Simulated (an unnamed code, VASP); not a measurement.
# MnO: VASP beside the unnamed code

One calculation is typed for both programs; each brings its own data sets and cutoff. How far apart do they land? The cell is taken from a series of runs on this material, whose earlier steps may have relaxed, scaled, displaced or heated it; both programs get it as it stands.

Method: plane waves, with VASP 6.6.1 beside it; single point at r2SCAN, in the unnamed code.

### Step 1. The starting structure

It takes space group Fm-3m (No. 225, cubic). Conventional cell: a = 4.451 Å, b = 4.451 Å, c = 4.451 Å, α = 90.00°, β = 90.00°, γ = 90.00°. Nearest to Mn lie 6 O at 2.23 Å. Nearest to O lie 6 Mn at 2.23 Å. Farther neighbours and most contacts between anions are not listed.

Coordinates:

```cif
data_structure
_symmetry_space_group_name_H-M 'P 1'
_symmetry_Int_Tables_number 1
_cell_length_a 3.1473
_cell_length_b 3.1473
_cell_length_c 3.1473
_cell_angle_alpha 60.000
_cell_angle_beta 60.000
_cell_angle_gamma 60.000
_cell_volume 22.05
loop_
_atom_site_label
_atom_site_type_symbol
_atom_site_fract_x
_atom_site_fract_y
_atom_site_fract_z
_atom_site_occupancy
Mn1 Mn 0.00000 0.00000 0.00000 1
O2 O 0.50000 0.50000 0.50000 1
```

### Step 2. The unnamed code: single point, r2SCAN

The unnamed code runs on its default PAW (the set named soft_2) files.

A single point gives forces, pressure and levels at one fixed geometry, so differences don't come from the geometry; what else differs is listed under the comparison.

Contents of input.yaml:

```yaml
crystal:
  lattice:
    - [0.0, 2.2255, 2.2255]
    - [2.2255, 0.0, 2.2255]
    - [2.2255, 2.2255, 0.0]
  atoms:
    - { symbol: Mn, position: [0.0, 0.0, 0.0], spin: 4.0 }
    - { symbol: O, position: [0.5, 0.5, 0.5] }
hamiltonian:
  xc: r2scan
  pseudopotentials: { kind: paw }
magnetization:
  spin_polarized: true
kpoints:
  mp_grid: { grid: [9, 9, 9] }
scf:
  occupations: { method: fermi_dirac, width: 0.05 }
  n_extra_bands: 4
output:
  forces: true
  stress: true
  eigenvalues: true
```

The run is started by

```bash
$ dft run input.yaml --threads 4 --pin off --max-ram 9216MiB --backend cpu --events-out ev --progress --plain --runs-dir out
```

Numbers of over 12 decimals in the logs are rounded to 6 here.

Output:

```text
Warning: the band count 15 (scf.n_extra_bands) hosts the net moment |M| = 4.0000 μB (N_el = 21) but caps the reachable moment at 2·n_bands − N_el = 9.0000 μB, below the 17 bands that the automatic rule leaves for it — a moment growing past the seed, or the majority channel's smearing tail, pins there with fewer empty majority states than that count leaves; raise or omit scf.n_extra_bands unless the cap is intended
scf.n_extra_bands = 4 over 11 filled bands (N_el = 21.0): the run solves 15 bands
Engine: dft, aarch64-unknown-linux-gnu
Pseudopotentials: kind: paw
Pseudopotential: Mn, paw, valence charge 15, recommended cutoff 500 eV (meta_gga), Mn.paw
Pseudopotential: O, paw, valence charge 6, recommended cutoff 500 eV (meta_gga), O.paw
Functional definition: r2SCAN
  parameter k0 = 0.174
  parameter k1 = 0.065
  parameter a1 = 4.9479
  exchange = r2scan_x(k0 = k0, k1 = k1, a1 = a1)
  correlation = r2scan_c
Crystal: 2 atoms, lattice volume = 22.045 Å³
Basis set: ecut = 500 eV, 537 PW (Γ), exchange–correlation on 96×96×96 points (64 copies of the dense FFT grid, shifted against one another)
Bands: 15, of which v1, the nominal top of the filled ones, is band 11 counted from 1 (10 counted from 0)
Symmetry: 48 space group operations
Space group: Fm-3m (ITA 225), of the structure as read, at distance tolerance 2.8e-5 Å
Magnetic group: BNS 225.116 (UNI 1618), of the structure as read, at distance tolerance 2.8e-5 Å
k-points: 35 of 729
Non-local potential: Mn, projectors of the file, l = 0: 3, l = 1: 2, l = 2: 3, l = 3: 1
Non-local potential: O, projectors of the file, l = 0: 2, l = 1: 2, l = 2: 1
PAW form: soft (Blöchl's): semilocal exchange-correlation on the pseudo side does not see the compensation charge
PAW frozen core: Mn, regenerated for the run's functional (the file was generated under x = pbe(κ = 0.804, μ = 0.219515), c = pbe(β = 0.066725))
PAW frozen core: O, regenerated for the run's functional (the file was generated under x = pbe(κ = 0.804, μ = 0.219515), c = pbe(β = 0.066725))
PAW one-centre angular grid: Mn, 590 points (default); XC on 160 Gauss nodes
PAW one-centre angular grid: O, 302 points (default); XC on 160 Gauss nodes
Initial density: superposition of atomic densities (chi_scale 0.1, normalization cell, long waves kept (reshape's long-wave potential 0.00 eV rms))
Starting moments: Σ|m| = 4 μB on 1 of 2 sites
Initial wavefunctions: pseudopotential atomic-orbital guess
Functional: x = r2scan, c = r2scan; τ floored in thin density (d = 2e-4 eV/Å³)
SCF iter   1: F=—  HF=-4473.426335 eV  |F-HF|=—  |Δ(HF+E_count)|=         —  Δρ=1.52e-1 (↑1.52e-1 ↓5.79e-2)  dr2=5.12e0  dr2_τ=1.94e-2  dr2_m=1.21e0  M=4.695 μB ∫|m|=4.695 μB  β_m=1.00  ethr=3.10e-3  ⟨swp⟩=3.4  Hψ=4401  notcnv=0
Mixer restart at iter 1: flushing history
preconditioner: auto → none  [metal: Δε(μ)=0.111 eV  Ē_g=10.736 eV  σ=0.050 eV  W_gap=0.42  n_scr=8 (ndim 8)  ℏωp=28.5 eV  f_vac=0.000  D(μ)=0.63/eV (n_scr^D=0)  sad-step TF]
SCF iter   2: F=—  HF=-4472.912333 eV  |F-HF|=—  |Δ(HF+E_count)|=   5.14e-1  Δρ=4.48e-2 (↑4.48e-2 ↓4.15e-2)  dr2=1.38e0  dr2_τ=2.61e-2  dr2_m=1.48e-2  M=4.848 μB ∫|m|=4.848 μB  β_m=1.00  ethr=3.10e-3  ⟨swp⟩=2.5  Hψ=2618  notcnv=0  defer=36  κ⁻¹=1.0e0(r=1)
SCF iter   3: F=—  HF=-4473.269442 eV  |F-HF|=—  |Δ(HF+E_count)|=   3.57e-1  Δρ=1.55e-2 (↑1.30e-2 ↓1.55e-2)  dr2=1.45e-1  dr2_τ=3.02e-3  dr2_m=3.37e-3  M=4.950 μB ∫|m|=4.950 μB  β_m=1.00  ethr=3.10e-3  ⟨swp⟩=2.6  Hψ=2183  notcnv=0  defer=37  κ⁻¹=9.2e-2(r=2)
SCF iter   4: F=—  HF=-4473.427668 eV  |F-HF|=—  |Δ(HF+E_count)|=         —  Δρ=9.60e-3 (↑8.69e-3 ↓9.60e-3)  dr2=5.08e-2  dr2_τ=1.91e-3  dr2_m=3.86e-4  M=4.984 μB ∫|m|=4.984 μB  β_m=1.00  ethr=6.90e-4  ⟨swp⟩=2.4  Hψ=2404  notcnv=0  defer=37
Mixer restart at iter 4: flushing history
SCF iter   5: F=—  HF=-4473.468651 eV  |F-HF|=—  |Δ(HF+E_count)|=   4.10e-2  Δρ=5.05e-3 (↑4.95e-3 ↓5.05e-3)  dr2=1.05e-2  dr2_τ=4.10e-4  dr2_m=3.13e-5  M=4.989 μB ∫|m|=4.989 μB  β_m=1.00  ethr=2.42e-4  ⟨swp⟩=2.7  Hψ=1792  notcnv=0  defer=37  κ⁻¹=1.0e0(r=1)
SCF iter   6: F=—  HF=-4473.528176 eV  |F-HF|=—  |Δ(HF+E_count)|=   5.95e-2  Δρ=4.08e-3 (↑3.54e-3 ↓4.08e-3)  dr2=7.10e-3  dr2_τ=1.43e-4  dr2_m=1.41e-4  M=4.993 μB ∫|m|=4.993 μB  β_m=1.00  ethr=5.02e-5  ⟨swp⟩=2.3  Hψ=1917  notcnv=0  defer=37  κ⁻¹=2.5e-2(r=2)
SCF iter   7: F=—  HF=-4473.594703 eV  |F-HF|=—  |Δ(HF+E_count)|=   6.65e-2  Δρ=1.77e-3 (↑1.62e-3 ↓1.77e-3)  dr2=1.90e-3  dr2_τ=2.53e-5  dr2_m=2.61e-5  M=4.997 μB ∫|m|=4.997 μB  β_m=1.00  ethr=3.38e-5  ⟨swp⟩=2.0  Hψ=1923  notcnv=0  defer=37  κ⁻¹=1.0e-2(r=3)
SCF iter   8: F=—  HF=-4473.613524 eV  |F-HF|=—  |Δ(HF+E_count)|=   1.88e-2  Δρ=8.48e-4 (↑8.48e-4 ↓7.84e-4)  dr2=3.18e-4  dr2_τ=8.02e-6  dr2_m=2.93e-6  M=4.998 μB ∫|m|=4.998 μB  β_m=1.00  ethr=9.06e-6  ⟨swp⟩=2.0  Hψ=2238  notcnv=0  defer=37  κ⁻¹=1.5e-3(r=4)
SCF iter   9: F=—  HF=-4473.614302 eV  |F-HF|=—  |Δ(HF+E_count)|=   7.79e-4  Δρ=4.07e-4 (↑2.52e-4 ↓4.07e-4)  dr2=4.98e-5  dr2_τ=1.43e-6  dr2_m=4.96e-6  M=4.999 μB ∫|m|=4.999 μB  β_m=1.00  ethr=1.52e-6  ⟨swp⟩=2.0  Hψ=1934  notcnv=0  defer=37  κ⁻¹=3.1e-4(r=5)
SCF iter  10: F=—  HF=-4473.614507 eV  |F-HF|=—  |Δ(HF+E_count)|=   2.05e-4  Δρ=8.44e-5 (↑8.24e-5 ↓8.44e-5)  dr2=3.14e-6  dr2_τ=1.12e-7  dr2_m=6.21e-8  M=4.999 μB ∫|m|=4.999 μB  β_m=1.00  ethr=2.37e-7  ⟨swp⟩=2.1  Hψ=1739  notcnv=0  defer=37  κ⁻¹=1.3e-4(r=6)
SCF iter  11: F=—  HF=-4473.614510 eV  |F-HF|=—  |Δ(HF+E_count)|=   3.25e-6  Δρ=3.01e-5 (↑3.01e-5 ↓2.67e-5)  dr2=3.47e-7  dr2_τ=1.43e-8  dr2_m=1.26e-8  M=4.999 μB ∫|m|=4.999 μB  β_m=1.00  ethr=1.50e-8  ⟨swp⟩=2.4  Hψ=1604  notcnv=0  defer=37  κ⁻¹=3.3e-6(r=7)
SCF iter  12: F=—  HF=-4473.614512 eV  |F-HF|=—  |Δ(HF+E_count)|=   1.46e-6  Δρ=1.84e-5 (↑1.84e-5 ↓1.50e-5)  dr2=6.55e-8  dr2_τ=5.25e-9  dr2_m=3.27e-9  M=4.999 μB ∫|m|=4.999 μB  β_m=1.00  ethr=1.65e-9  ⟨swp⟩=2.1  Hψ=1441  notcnv=0  defer=37  κ⁻¹=1.8e-7(r=8)
SCF iter  13: F=—  HF=-4473.614513 eV  |F-HF|=—  |Δ(HF+E_count)|=   1.27e-6  Δρ=3.08e-6 (↑3.08e-6 ↓1.82e-6)  dr2=1.53e-9  dr2_τ=1.62e-10  dr2_m=5.13e-10  M=4.999 μB ∫|m|=4.999 μB  β_m=1.00  ethr=3.12e-10  ⟨swp⟩=2.0  Hψ=1787  notcnv=0  defer=37  κ⁻¹=6.5e-7(r=8)
SCF iter  14: F=-4473.614513 eV  HF=-4473.614513 eV  |F-HF|=1.31e-9  |Δ(HF+E_count)|=   7.33e-9  Δρ=2.19e-6 (↑7.97e-7 ↓2.19e-6)  dr2=1.48e-9  dr2_τ=4.10e-11  dr2_m=1.69e-10  M=4.999 μB ∫|m|=4.999 μB  ethr=7.28e-12  ⟨swp⟩=3.3  Hψ=3786  notcnv=0
SCF 1 converged in 14 iterations: F = -4473.614513 eV  dr2 = 1.48e-9
  greatest PAW one-centre occupation: 1.006 electrons in one spin orbital (limit 2), on the Mn atom at site 0 (counted from 0), in its partial waves of l = 1
this state was not tested for a lower state beside it, because the mixer in use, unlike msr1, does not test its closes by its own steps (another_mixer; see scf.mixing.algorithm and scf.lower_state_search)
SCF converged after 14 iterations
Magnetization: 4.9988 μB (12.9994 up, 8.0006 down)
Absolute magnetization: 4.9988 μB (∫|ρ↑−ρ↓|, with the PAW one-centre terms)
Spin contamination: 0.0046 ħ² per cell (⟨S²⟩ above its minimum at these occupations)
Per-site moments (μB) at R_I (Å): [(4.266698, 0.91801875), (0.258041, 0.91801875)]
Free energy (F): -4473.614513 eV
Harris-Foulkes:  -4473.614513 eV  (|F-HF|=1.31e-9)
Internal energy: -4473.613899 eV  (E = F + TS)
E sigma→0 (E₀):  -4473.614206 eV
Entropy (-TS):   -0.000614 eV (-0.307 meV/atom)
Fermi energy:    13.202158 eV
--- Per-component energies (eV) ---
  E_band       = -270.594266
  E_kinetic    = 475.387686
  E_local      = -2242.423950  (includes V_loc(G=0)·N_el)
  E_nonlocal   = 305.950879
  E_hartree    = 901.448189
  E_xc         = -180.343104
  E_vxc        = -262.799433  (∫ρ·V_xc dr)
  E_paw        = -1480.360798  (= ΣΔE_a)
  E_vpaw       = -367.125964  (= ΣTr[D̂ρ^β])
  E_aug_tail   = 0.001010  (compensation charges beyond the density's cutoff)
  E_vtau       = 17.518543  (kinetic-family band-sum trace: ∫τ·v_τ [+ j·A + Jᵃ·Aᵃ] dr)
  E_ewald      = -2252.958827
  E_core_change = -0.314984  (= ΣΔE_core)
  E_smearing   = -0.000614  (= −TS)
  E_closure    = -0.000000  (closes the sum)
  Σ components = -4473.614513   (vs F -4473.614513, Δ=0.00e0)
--- Forces (eV/Å), atoms counted from 1 ---
  atom   1  Mn    -0.00000000     0.00000000    -0.00000000
  atom   2  O      0.00000000    -0.00000000     0.00000000
  max |Σ_I F_I| component: 1.55e-29 eV/Å
--- Stress (GPa, compression-positive) ---
       -0.079523       0.000000       0.000000
        0.000000      -0.079523       0.000000
       -0.000000       0.000000      -0.079523
  P = ⅓ Tr σ = -0.0795 GPa (-0.795 kbar)
--- Band table (eV; the first three rows and the last of 70) ---
  k-point 0 ↑: bands = [... 7 lower, 9.2875, 9.5481, 9.5481, 9.5481, 10.0499, 10.0499, 12.9823, 27.8278]
  k-point 1 ↑: bands = [... 7 lower, 8.5572, 9.6819, 9.6819, 9.8985, 10.7923, 10.7923, 13.8021, 26.4104]
  k-point 2 ↑: bands = [... 7 lower, 7.7314, 9.9124, 9.9124, 10.1957, 11.7709, 11.7709, 15.3094, 24.1464]
  k-point 34 ↓: bands = [... 7 lower, 8.1031, 15.2584, 15.8579, 16.5905, 16.8215, 17.3752, 22.9016, 23.7096]
```

It took 2.1 s on 4 threads of Arm Neoverse V1, shared host; peak memory 0.37 GiB.

In the SCF lines HF is the Harris–Foulkes energy and dr2 the Hartree energy of the density residual, in eV; the loop may stop once dr2 is under the threshold and the program's other checks hold. Hψ counts applications of the Hamiltonian.

The run ends at a pressure of -0.08 GPa.

### Step 3. VASP: single point, r2SCAN

The same cell, functional, mesh and smearing now go to VASP, with its own data sets and cutoff.

Lines of VASP's logs that name or quote its potential files are left out.

Contents of INCAR:

```
SYSTEM = MnO
PREC = Accurate
ENCUT = 670
EDIFF = 1E-06
NELM = 100
ISMEAR = -1
SIGMA = 0.05
LREAL = .FALSE.
ALGO = Normal
METAGGA = R2SCAN
LASPH = .TRUE.
NBANDS = 17
ISPIN = 2
MAGMOM = 4.27 0.26
LMAXMIX = 4
LORBIT = 11
LWAVE = .FALSE.
LCHARG = .FALSE.
KPAR = 2
ISIF = 2
```

Contents of POSCAR:

```
MnO
1.0
    0.0000000000      2.2255000000      2.2255000000
    2.2255000000      0.0000000000      2.2255000000
    2.2255000000      2.2255000000      0.0000000000
Mn O
1 1
Direct
    0.0000000000      0.0000000000      0.0000000000
    0.5000000000      0.5000000000      0.5000000000
```

Contents of KPOINTS:

```
Automatic mesh
0
Gamma
9 9 9
0 0 0
```

Potentials, in the order of the species: Mn_sv_GW and O_GW (PBE family, release 64).

The run is started by

```bash
$ mpirun -np 2 vasp_std
```

Output:

```text
[banner, memory and clock lines left out]
running    2 mpi-ranks, on    1 nodes
 distrk:  each k-point on    1 cores,    2 groups
 distr:  one band on    1 cores,    1 groups

 POSCAR found type information on POSCAR MnO
 POSCAR found :  2 types and       2 ions
|                                                                             |
|               ----> ADVICE to this user running VASP <----                  |
|                                                                             |
|     You enforced a specific xc type in the INCAR file but a different       |
|     [... a line on the potential file left out ...]
|     I HOPE YOU KNOW WHAT YOU ARE DOING!                                     |
|                                                                             |

 LDA part: xc-table for (None), standard interpolation
 POSCAR, INCAR and KPOINTS ok, starting setup
 FFT: planning ... GRIDC
 FFT: planning ... GRID_SOFT
 FFT: planning ... GRID
 WAVECAR not read
 entering main loop
       N       E                     dE             d eps       ncg     rms          rms(c)
DAV:   1     0.223092533246E+03    0.22309E+03   -0.14263E+04  3194   0.271E+03
DAV:   2    -0.231209895577E+02   -0.24621E+03   -0.23420E+03  3504   0.794E+02
DAV:   3    -0.367238611914E+02   -0.13603E+02   -0.13039E+02  3581   0.251E+02
DAV:   4    -0.370388796651E+02   -0.31502E+00   -0.31127E+00  3865   0.384E+01
DAV:   5    -0.370446987013E+02   -0.58190E-02   -0.58140E-02  3663   0.341E+00    0.142E+01
DAV:   6    -0.259814179532E+02    0.11063E+02   -0.41369E+01  3923   0.201E+02    0.113E+01
DAV:   7    -0.261277533661E+02   -0.14634E+00   -0.24122E+00  3921   0.763E+01    0.308E+00
DAV:   8    -0.261335069182E+02   -0.57536E-02   -0.73110E-01  3302   0.341E+01    0.113E+00
DAV:   9    -0.261470177604E+02   -0.13511E-01   -0.48603E-02  3469   0.411E+00    0.635E-01
DAV:  10    -0.261496415224E+02   -0.26238E-02   -0.20712E-02  3798   0.365E+00    0.392E-01
DAV:  11    -0.261565274074E+02   -0.68859E-02   -0.30919E-03  3468   0.956E-01    0.805E-02
DAV:  12    -0.261565722591E+02   -0.44852E-04   -0.14859E-04  3517   0.227E-01    0.438E-02
DAV:  13    -0.261563158500E+02    0.25641E-03   -0.82424E-05  3429   0.348E-01    0.107E-02
DAV:  14    -0.261563833789E+02   -0.67529E-04   -0.75833E-06  3263   0.432E-02    0.321E-03
DAV:  15    -0.261563672210E+02    0.16158E-04   -0.40673E-07  2027   0.294E-02    0.131E-03
DAV:  16    -0.261563791129E+02   -0.11892E-04   -0.18463E-07  1432   0.216E-02    0.636E-04
DAV:  17    -0.261563771482E+02    0.19646E-05   -0.72939E-08  1437   0.989E-03    0.295E-04
DAV:  18    -0.261563773925E+02   -0.24428E-06   -0.72207E-08  1416   0.692E-03
   1 F= -.26156377E+02 E0= -.26156075E+02  d E =-.604782E-03  mag=     4.9989
```

(Continued in part 2 of 2.)

[Lines on the potential files, build, host, timing and source positions are cut from VASP's logs without a mark.]

[Logs are printed without paths, hosts, clocks, repeated set-up lines and the standing remarks that a program may print on its own settings, such as how far it seeks lower states.]

[Hosts, paths, dates, database ids (printed as entryN), source tags and the programs' standing remarks are cut or masked in the printed files.]
